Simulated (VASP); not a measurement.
# CaHI (P4/nmm) in VASP: further runs

Runs on CaHI. Level: PBEsol. Tasks: single point, relaxation of shape and atoms at fixed volume.

Everything below comes from runs of VASP 6.6.1. Logs are shortened: lines on timing, memory, paths and dates and some standing lists are left out, and cuts for length are marked.

## 1. The cell of the first run

The structure is tetragonal, space group P4/nmm (No. 129). Conventional cell: a = 4.071 Å, b = 4.071 Å, c = 8.941 Å, α = 90.00°, β = 90.00°, γ = 90.00°. Ca (site symmetry 4mm) has 4 H at 2.49 Å and 4 I at 3.23 Å within 3.3 Å. H (site symmetry -4m2) has 4 Ca at 2.49 Å and 4 H at 2.88 Å within 3.3 Å. I (site symmetry 4mm) has 5 Ca at 3.23 to 4.34 Å and 4 H at 3.55 Å and 8 I at 4.07 to 4.25 Å within 4.4 Å.

## 2. Single point, PBEsol

Contents of INCAR:

```
SYSTEM = CaHI
ALGO = Normal ; EDIFF = 1E-6
ENCUT = 500 ; GGA = PS
GGA_COMPAT = .FALSE. ; ISIF = 2
ISMEAR = 0 ; LASPH = .TRUE.
LCHARG = .TRUE. ; LELF = .TRUE.
LREAL = .FALSE. ; LVHAR = .TRUE.
LWAVE = .FALSE. ; NBANDS = 27
NELM = 120 ; PREC = Accurate
SIGMA = 0.1
```

Contents of KPOINTS:

```
k-points
0
G
  4 4 2
  0 0 0
```

Contents of POSCAR:

```
CaHI
1.0
    4.0710000000      0.0000000000      0.0000000000
    0.0000000000      4.0710000000      0.0000000000
    0.0000000000      0.0000000000      8.9410000000
Ca H I
2 2 2
Direct
    0.0000000000      0.5000000000      0.1600000000
    0.5000000000      0.0000000000      0.8400000000
    0.0000000000      0.0000000000      0.0000000000
    0.5000000000      0.5000000000      0.0000000000
    0.0000000000      0.5000000000      0.6750000000
    0.5000000000      0.0000000000      0.3250000000
```

Potentials or basis: VASP PAW PBE potentials, release 64 (Ca_sv, H, I).

The run is started by

```sh
cat potpaw_PBE.64/Ca_sv/POTCAR potpaw_PBE.64/H/POTCAR potpaw_PBE.64/I/POTCAR > POTCAR
mpirun -np 1 vasp_std > vasp.out
```

OUTCAR:

```text
SYSTEM = CaHI
   EDIFF = 1E-6
   ENCUT = 500
   GGA = PS
   ISIF = 2
   ISMEAR = 0
   LASPH = .TRUE.
   LREAL = .FALSE.
   NELM = 120
   PREC = Accurate

 ion  position               nearest neighbor table
   1  0.000  0.500  0.160-   6 3.23   6 3.23   6 3.23   6 3.23
   2  0.500  0.000  0.840-   5 3.23   5 3.23   5 3.23   5 3.23
   3  0.000  0.000  0.000-
   4  0.500  0.500  0.000-
   5  0.000  0.500  0.675-   2 3.23   2 3.23   2 3.23   2 3.23
   6  0.500  0.000  0.325-   1 3.23   1 3.23   1 3.23   1 3.23

  LATTYP: Found a simple tetragonal cell.
 ALAT       =     4.0710000000
 C/A-ratio  =     2.1962662736

  Lattice vectors:

 A1 = (   4.0710000000,   0.0000000000,   0.0000000000)
 A2 = (   0.0000000000,   4.0710000000,   0.0000000000)
 A3 = (   0.0000000000,   0.0000000000,   8.9410000000)

Analysis of symmetry for initial positions (statically):
=====================================================================
 Subroutine PRICEL returns:
 Original cell was already a primitive cell.

 Routine SETGRP: Setting up the symmetry group for a
 simple tetragonal supercell.

 Subroutine GETGRP returns: Found 16 space group operations
 (whereof  8 operations were pure point group operations)
 out of a pool of 16 trial point group operations.

The static configuration has the point symmetry D_2d.
 The point group associated with its full space group is D_4h.

Analysis of symmetry for dynamics (positions and initial velocities):
=====================================================================
 Subroutine PRICEL returns:
 Original cell was already a primitive cell.

 Routine SETGRP: Setting up the symmetry group for a
 simple tetragonal supercell.

 Subroutine GETGRP returns: Found 16 space group operations
 (whereof  8 operations were pure point group operations)
 out of a pool of 16 trial point group operations.

The dynamic configuration has the point symmetry D_2d.
 The point group associated with its full space group is D_4h.

 Subroutine INISYM returns: Found 16 space group operations
 (whereof  8 operations are pure point group operations),
 and found     1 'primitive' translations

----------------------------------------------------------------------------------------

                                     Primitive cell

  volume of cell :     148.1796

  direct lattice vectors                    reciprocal lattice vectors
     4.071000000  0.000000000  0.000000000     0.245639892  0.000000000  0.000000000
     0.000000000  4.071000000  0.000000000     0.000000000  0.245639892  0.000000000
     0.000000000  0.000000000  8.941000000     0.000000000  0.000000000  0.111844313

  length of vectors
     4.071000000  4.071000000  8.941000000     0.245639892  0.245639892  0.111844313

  position of ions in fractional coordinates (direct lattice)
     0.000000000  0.500000000  0.160000000
     0.500000000  0.000000000  0.840000000
     0.000000000  0.000000000  0.000000000
     0.500000000  0.500000000  0.000000000
     0.000000000  0.500000000  0.675000000
     0.500000000  0.000000000  0.325000000

  ion indices of the primitive-cell ions
   primitive index   ion index
                 1           1
                 2           2
                 3           3
                 4           4
                 5           5
                 6           6

----------------------------------------------------------------------------------------

 KPOINTS: k-points

Automatic generation of k-mesh.
 Grid dimensions read from file:
 generate k-points for:    4    4    2

 Generating k-lattice:

  Cartesian coordinates                     Fractional coordinates (reciprocal lattice)
     0.061409973  0.000000000  0.000000000     0.250000000  0.000000000  0.000000000
     0.000000000  0.061409973  0.000000000     0.000000000  0.250000000  0.000000000
     0.000000000  0.000000000  0.055922156     0.000000000  0.000000000  0.500000000

  Length of vectors
     0.061409973  0.061409973  0.055922156

  Shift w.r.t. Gamma in fractional coordinates (k-lattice)
     0.000000000  0.000000000  0.000000000

 Subroutine IBZKPT returns following result:
 ===========================================

 Found     12 irreducible k-points:

 Following reciprocal coordinates:
            Coordinates               Weight
  0.000000  0.000000  0.000000      1.000000
  0.250000  0.000000  0.000000      4.000000
  0.500000  0.000000  0.000000      2.000000
  0.250000  0.250000  0.000000      4.000000
  0.500000  0.250000  0.000000      4.000000
  0.500000  0.500000  0.000000      1.000000
  0.000000  0.000000  0.500000      1.000000
  0.250000  0.000000  0.500000      4.000000
  0.500000  0.000000  0.500000      2.000000
  0.250000  0.250000  0.500000      4.000000
  0.500000  0.250000  0.500000      4.000000
  0.500000  0.500000  0.500000      1.000000
   k-points           NKPTS =     12   k-points in BZ     NKDIM =     12   number of bands    NBANDS=     27
[... 101 lines left out ...]
      3     -18.6897      2.00000
      4     -18.6897      2.00000
      5     -18.6446      2.00000
      6     -18.6446      2.00000
[... 19 lines left out ...]
     26       7.7066      0.00000
     27       8.0244      0.00000

 k-point     4 :       0.2500    0.2500    0.0000
  band No.  band energies     occupation
      1     -37.5619      2.00000
      2     -37.5589      2.00000
      3     -18.6806      2.00000
      4     -18.6608      2.00000
      5     -18.6447      2.00000
      6     -18.6352      2.00000
[... 19 lines left out ...]
     26       7.8423      0.00000
     27       8.0974      0.00000

 k-point     5 :       0.5000    0.2500    0.0000
  band No.  band energies     occupation
      1     -37.5589      2.00000
      2     -37.5589      2.00000
      3     -18.6793      2.00000
      4     -18.6793      2.00000
      5     -18.6485      2.00000
      6     -18.6485      2.00000
[... 19 lines left out ...]
     26       7.8907      0.00000
     27       8.2052      0.00000

 k-point     6 :       0.5000    0.5000    0.0000
  band No.  band energies     occupation
      1     -37.5574      2.00000
      2     -37.5574      2.00000
      3     -18.6750      2.00000
      4     -18.6750      2.00000
      5     -18.6545      2.00000
      6     -18.6545      2.00000
[... 19 lines left out ...]
     26       8.1845      0.00000
     27       8.1972      0.00000

 k-point     7 :       0.0000    0.0000    0.5000
  band No.  band energies     occupation
      1     -37.5664      2.00000
      2     -37.5605      2.00000
      3     -18.6980      2.00000
      4     -18.6479      2.00000
      5     -18.6144      2.00000
      6     -18.6144      2.00000
[... 19 lines left out ...]
     26       7.3581      0.00000
     27       7.5183      0.00000

 k-point     8 :       0.2500    0.0000    0.5000
  band No.  band energies     occupation
      1     -37.5640      2.00000
      2     -37.5598      2.00000
      3     -18.6888      2.00000
      4     -18.6657      2.00000
      5     -18.6294      2.00000
      6     -18.6290      2.00000
[... 19 lines left out ...]
     26       7.6874      0.00000
     27       8.0390      0.00000

 k-point     9 :       0.5000    0.0000    0.5000
  band No.  band energies     occupation
      1     -37.5604      2.00000
      2     -37.5604      2.00000
      3     -18.6899      2.00000
      4     -18.6899      2.00000
      5     -18.6445      2.00000
      6     -18.6445      2.00000
[... 19 lines left out ...]
     26       7.5218      0.00000
     27       7.9802      0.00000

 k-point    10 :       0.2500    0.2500    0.5000
  band No.  band energies     occupation
      1     -37.5619      2.00000
      2     -37.5589      2.00000
      3     -18.6805      2.00000
      4     -18.6611      2.00000
      5     -18.6447      2.00000
      6     -18.6350      2.00000
[... 19 lines left out ...]
     26       7.6750      0.00000
     27       7.7923      0.00000

 k-point    11 :       0.5000    0.2500    0.5000
  band No.  band energies     occupation
      1     -37.5589      2.00000
      2     -37.5589      2.00000
      3     -18.6794      2.00000
      4     -18.6794      2.00000
      5     -18.6484      2.00000
      6     -18.6484      2.00000
[... 19 lines left out ...]
     26       8.0172      0.00000
     27       8.1665      0.00000

 k-point    12 :       0.5000    0.5000    0.5000
  band No.  band energies     occupation
      1     -37.5574      2.00000
      2     -37.5574      2.00000
      3     -18.6750      2.00000
      4     -18.6750      2.00000
      5     -18.6545      2.00000
      6     -18.6545      2.00000
[... 19 lines left out ...]
     26       8.2079      0.00000
     27       8.2169      0.00000

------------------------ aborting loop because EDIFF is reached ----------------------------------------

  FORCE on cell =-STRESS in cart. coord.  units (eV):
  Direction    XX          YY          ZZ          XY          YZ          ZX
  --------------------------------------------------------------------------------------
  -------------------------------------------------------------------------------------
  Total       -2.3133592     -2.3133592     -2.7129404      0.0000000      0.0000000     -0.0000000
  in kB      -25.0129751    -25.0129751    -29.3334088      0.0000000      0.0000000     -0.0000000
  external PRESSURE =     -26.4531197 kB  Pullay stress =       0.0000000 kB

 VOLUME and BASIS-vectors are now :
 -----------------------------------------------------------------------------
  energy-cutoff  :      500.00
  volume of cell :      148.18
      direct lattice vectors                 reciprocal lattice vectors
     4.071000000  0.000000000  0.000000000     0.245639892  0.000000000  0.000000000
     0.000000000  4.071000000  0.000000000     0.000000000  0.245639892  0.000000000
     0.000000000  0.000000000  8.941000000     0.000000000  0.000000000  0.111844313

 POSITION                                       TOTAL-FORCE (eV/Angst)
 -----------------------------------------------------------------------------------
      0.00000      2.03550      1.43056        -0.000000     -0.000000     -0.847907
      2.03550      0.00000      7.51044         0.000000     -0.000000      0.847907
      0.00000      0.00000      0.00000        -0.000000      0.000000      0.000000
      2.03550      2.03550      0.00000        -0.000000     -0.000000      0.000000
      0.00000      2.03550      6.03517        -0.000000     -0.000000      0.040601
      2.03550      0.00000      2.90583        -0.000000      0.000000     -0.040601
 -----------------------------------------------------------------------------------
    total drift:                                0.000000      0.000000      0.000000

  FREE ENERGIE OF THE ION-ELECTRON SYSTEM (eV)
  ---------------------------------------------------
  free  energy   TOTEN  =       -20.9452926595 eV

  energy  without entropy=      -20.9452926595  energy(sigma->0) =      -20.94529266
```

Run time: 46 s. Hardware: 1 thread of Intel Xeon 8481C, shared host; peak memory 0.25 GiB.

Results:

| Quantity | Value |
| --- | --- |
| Free energy | -20.9453 eV |
| Pressure | -2.6 GPa |
| Largest force | 0.848 eV/Å |
| Band gap on the k mesh | 3.21 eV |

Forces in eV/Å, atoms in the order of the input:
```
Ca   0.000  0.000 -0.848
Ca   0.000  0.000  0.848
H    0.000  0.000  0.000
H    0.000  0.000  0.000
I    0.000  0.000  0.041
I    0.000  0.000 -0.041
```

Caveat: the PAW data sets were made with another functional, which shifts forces and pressure a little; spin-orbit coupling is left out, which moves the levels of the heavy elements.

## 3. Relaxation of shape and atoms at fixed volume, PBEsol (23.76 Å³/atom)

This run uses another cell than the first one, of 23.76 Å³/atom.

Contents of INCAR:

```
SYSTEM = CaHI
PREC = Accurate ; ENCUT = 600
EDIFF = 1E-6 ; ISMEAR = 0
SIGMA = 0.02 ; LREAL = .FALSE.
LASPH = .TRUE. ; NELM = 60
ALGO = Normal ; ISIF = 4
LWAVE = .FALSE. ; LCHARG = .FALSE.
GGA = PS ; IBRION = 2
NSW = 50 ; EDIFFG = -0.01
```

Contents of KPOINTS:

```
Automatic mesh
0
G
  6 6 4
  0 0 0
```

Contents of POSCAR:

```
CaHI
1.0
    4.0095954792      0.0000000000      0.0000000000
    0.0000000000      4.0095954792      0.0000000000
    0.0000000000      0.0000000000      8.8655804427
Ca H I
2 2 2
Direct
    0.0000000000      0.5000000000      0.1358717192
    0.5000000000      0.0000000000      0.8641282808
    0.0000000000      0.0000000000      0.0000000000
    0.5000000000      0.5000000000      0.0000000000
    0.0000000000      0.5000000000      0.6873605720
    0.5000000000      0.0000000000      0.3126394280
```

Potentials or basis: VASP PAW PBE potentials, release 64 (Ca_sv, H, I).

The run is started by

```sh
cat potpaw_PBE.64/Ca_sv/POTCAR potpaw_PBE.64/H/POTCAR potpaw_PBE.64/I/POTCAR > POTCAR
mpirun -np 1 vasp_std > vasp.out
```

Run time: 3.3 min. Hardware: 1 thread of Intel Xeon 6975P-C (Granite Rapids), shared host; peak memory 0.34 GiB.

The run converged. Its results:

```
Free energy               : -21.2424 eV
Energy gained by relaxing : 1.1 meV/atom
Ionic steps               : 8
Pressure after relaxing   : -0.3 GPa
Band gap on the k mesh    : 3.23 eV (least direct gap 3.40 eV)
```

Forces in eV/Å, atoms in the order of the input:
```
Ca   0.000  0.000 -0.002
Ca   0.000  0.000  0.002
H    0.000  0.000  0.000
H    0.000  0.000  0.000
I    0.000  0.000  0.003
I    0.000  0.000 -0.003
```

The path:
```
step  energy change (eV)  largest force (eV/Å)  pressure (GPa)  volume (Å³)
   1              0.0000                0.0788           -0.86       142.53
   2             -0.0010                0.0709           -0.82       142.53
   3             -0.0034                0.0483           -0.68       142.53
   4             -0.0051                0.0710           -0.38       142.53
   5             -0.0061                0.0277           -0.31       142.53
   6             -0.0063                0.0145           -0.26       142.53
   7             -0.0063                0.0151           -0.26       142.53
   8             -0.0066                0.0028           -0.26       142.53
```

Final structure:
```
CELL_PARAMETERS angstrom
3.97875 0.00000 0.00000
0.00000 3.97875 0.00000
0.00000 0.00000 9.00357
ATOMIC_POSITIONS crystal
Ca 0.00000 0.50000 0.13326
Ca 0.50000 0.00000 0.86674
H 0.00000 0.00000 0.00000
H 0.50000 0.50000 0.00000
I 0.00000 0.50000 0.69328
I 0.50000 0.00000 0.30672
```

Levels at points of the mesh, in eV from the valence-band top:
| k point | band 15 | band 16 | band 17 | band 18 | band 19 | band 20 | band 21 | band 22 |
| --- | --- | --- | --- | --- | --- | --- | --- | --- |
| (0.00, 0.00, 0.00) | -0.62 | -0.62 | -0.44 | -0.44 | 3.45 | 3.94 | 4.58 | 4.58 |
| (0.50, 0.00, 0.00) | -0.61 | -0.61 | -0.37 | -0.37 | 3.77 | 3.77 | 4.59 | 4.59 |
| (0.50, 0.50, 0.00) | -1.58 | -1.58 | -1.39 | -1.39 | 3.23 | 3.23 | 5.43 | 5.43 |
| (0.00, 0.00, 0.50) | -0.64 | -0.41 | -0.41 | 0.00 | 3.40 | 3.92 | 4.57 | 4.57 |
| (0.50, 0.00, 0.50) | -1.03 | -1.03 | -0.38 | -0.38 | 4.15 | 4.15 | 4.65 | 4.65 |
| (0.50, 0.50, 0.50) | -1.53 | -1.53 | -1.42 | -1.42 | 3.84 | 3.84 | 4.54 | 4.54 |

Caveat: the PAW data sets were made with another functional, which shifts forces and pressure a little; spin-orbit coupling is left out, which moves the levels of the heavy elements.

## 4. Relaxation of shape and atoms at fixed volume, PBEsol (24.45 Å³/atom)

This run uses another cell than the first one, of 24.45 Å³/atom.

Contents of INCAR:

```
PREC = Accurate ; ENCUT = 600
EDIFF = 1E-7 ; ISMEAR = 0
SIGMA = 0.02 ; LREAL = False
LASPH = True ; NELM = 80
ALGO = Normal ; ISIF = 4
LWAVE = False ; LCHARG = False
GGA = PS ; IBRION = 2
NSW = 50 ; EDIFFG = -0.01
```

Contents of KPOINTS:

```
regular mesh
0
Gamma
  6 6 4
```

Contents of POSCAR:

```
CaHI
1.0
    4.0177248357      0.0000000000      0.0000000000
    0.0000000000      4.0177248357      0.0000000000
    0.0000000000      0.0000000000      9.0869168768
Ca H I
2 2 2
Direct
    0.0000000000      0.5000000000      0.1327791002
    0.5000000000      0.0000000000      0.8672208998
    0.0000000000      0.0000000000      0.0000000000
    0.5000000000      0.5000000000      0.0000000000
    0.0000000000      0.5000000000      0.6942420918
    0.5000000000      0.0000000000      0.3057579082
```

The run is started by

```sh
cat potpaw_PBE.64/Ca_sv/POTCAR potpaw_PBE.64/H/POTCAR potpaw_PBE.64/I/POTCAR > POTCAR
mpirun -np 1 vasp_std > vasp.out
```

Wall time 4 min (1 thread of Intel Xeon 6975P-C (Granite Rapids), shared host); peak memory 0.36 GiB.

Results (log left out):

```
Free energy               : -21.2342 eV
Energy gained by relaxing : 1.4 meV/atom
Ionic steps               : 7
Pressure after relaxing   : -0.4 GPa
Band gap on the k mesh    : 3.39 eV (least direct gap 3.51 eV)
```

Step by step:
| step | energy change (eV) | largest force (eV/Å) | pressure (GPa) | volume (Å³) |
| --- | --- | --- | --- | --- |
| 1 | 0.0000 | 0.0793 | -1.09 | 146.68 |
| 2 | -0.0012 | 0.0738 | -1.04 | 146.68 |
| 3 | -0.0041 | 0.0569 | -0.89 | 146.68 |
| 4 | -0.0063 | 0.0664 | -0.57 | 146.68 |
| 5 | -0.0076 | 0.0306 | -0.49 | 146.68 |
| 6 | -0.0082 | 0.0237 | -0.39 | 146.68 |
| 7 | -0.0085 | 0.0015 | -0.37 | 146.68 |

Final structure:
```xyz
6
Lattice="3.9827 0.0000 0.0000 0.0000 3.9827 0.0000 0.0000 0.0000 9.2476" Properties=species:S:1:pos:R:3 pbc="T T T"
Ca    0.0000    1.9913    1.1994
Ca    1.9913    0.0000    8.0482
H     0.0000    0.0000    0.0000
H     1.9913    1.9913    0.0000
I     3.9827    1.9913    6.4852
I     1.9913    0.0000    2.7624
```

Levels at points of the mesh, in eV from the valence-band top:
```csv
k point,band 16,band 17,band 18,band 19,band 20,band 21
"(0.00, 0.00, 0.00)",-0.48,-0.37,-0.37,3.54,4.12,4.67
"(0.50, 0.00, 0.00)",-0.56,-0.27,-0.27,3.89,3.89,4.70
"(0.50, 0.50, 0.00)",-1.48,-1.27,-1.27,3.39,3.39,5.43
"(0.00, 0.00, 0.50)",-0.34,-0.34,0.00,3.51,3.98,4.67
"(0.50, 0.00, 0.50)",-0.88,-0.27,-0.27,4.22,4.22,4.74
"(0.50, 0.50, 0.50)",-1.43,-1.29,-1.29,3.87,3.87,4.71
```

Caveat: the PAW data sets were made with another functional, which shifts forces and pressure a little; spin-orbit coupling is left out, which moves the levels of the heavy elements.

## 5. Overview

| task | cell | k mesh | cutoff (eV) | smearing | gap on the mesh (eV) | pressure (GPa) | relaxed volume (Å³/atom) |
| --- | --- | --- | --- | --- | --- | --- | --- |
| single point | a = 4.071, b = 4.071, c = 8.941 Å, 6 atoms, atomic positions A | 4 × 4 × 2 | 500 | gaussian 0.1 eV | 3.21 | -2.6 | - |
| relaxation of shape and atoms at fixed volume | relaxed from a = 4.010, b = 4.010, c = 8.866 Å, 6 atoms, atomic positions B | 6 × 6 × 4 | 600 | gaussian 0.02 eV | 3.23 | -0.3 | 23.76 |
| relaxation of shape and atoms at fixed volume | relaxed from a = 4.018, b = 4.018, c = 9.087 Å, 6 atoms, atomic positions C | 6 × 6 × 4 | 600 | gaussian 0.02 eV | 3.39 | -0.4 | 24.45 |

Alike in all rows: level PBEsol; potentials or basis VASP PAW PBE potentials, release 64 (Ca_sv, H, I); no spin polarisation.

Caveats: the PAW data sets were made with another functional, which shifts forces and pressure a little; spin-orbit coupling is left out, which moves the levels of the heavy elements.

Absolute energies hang on the potentials; compare differences alone.
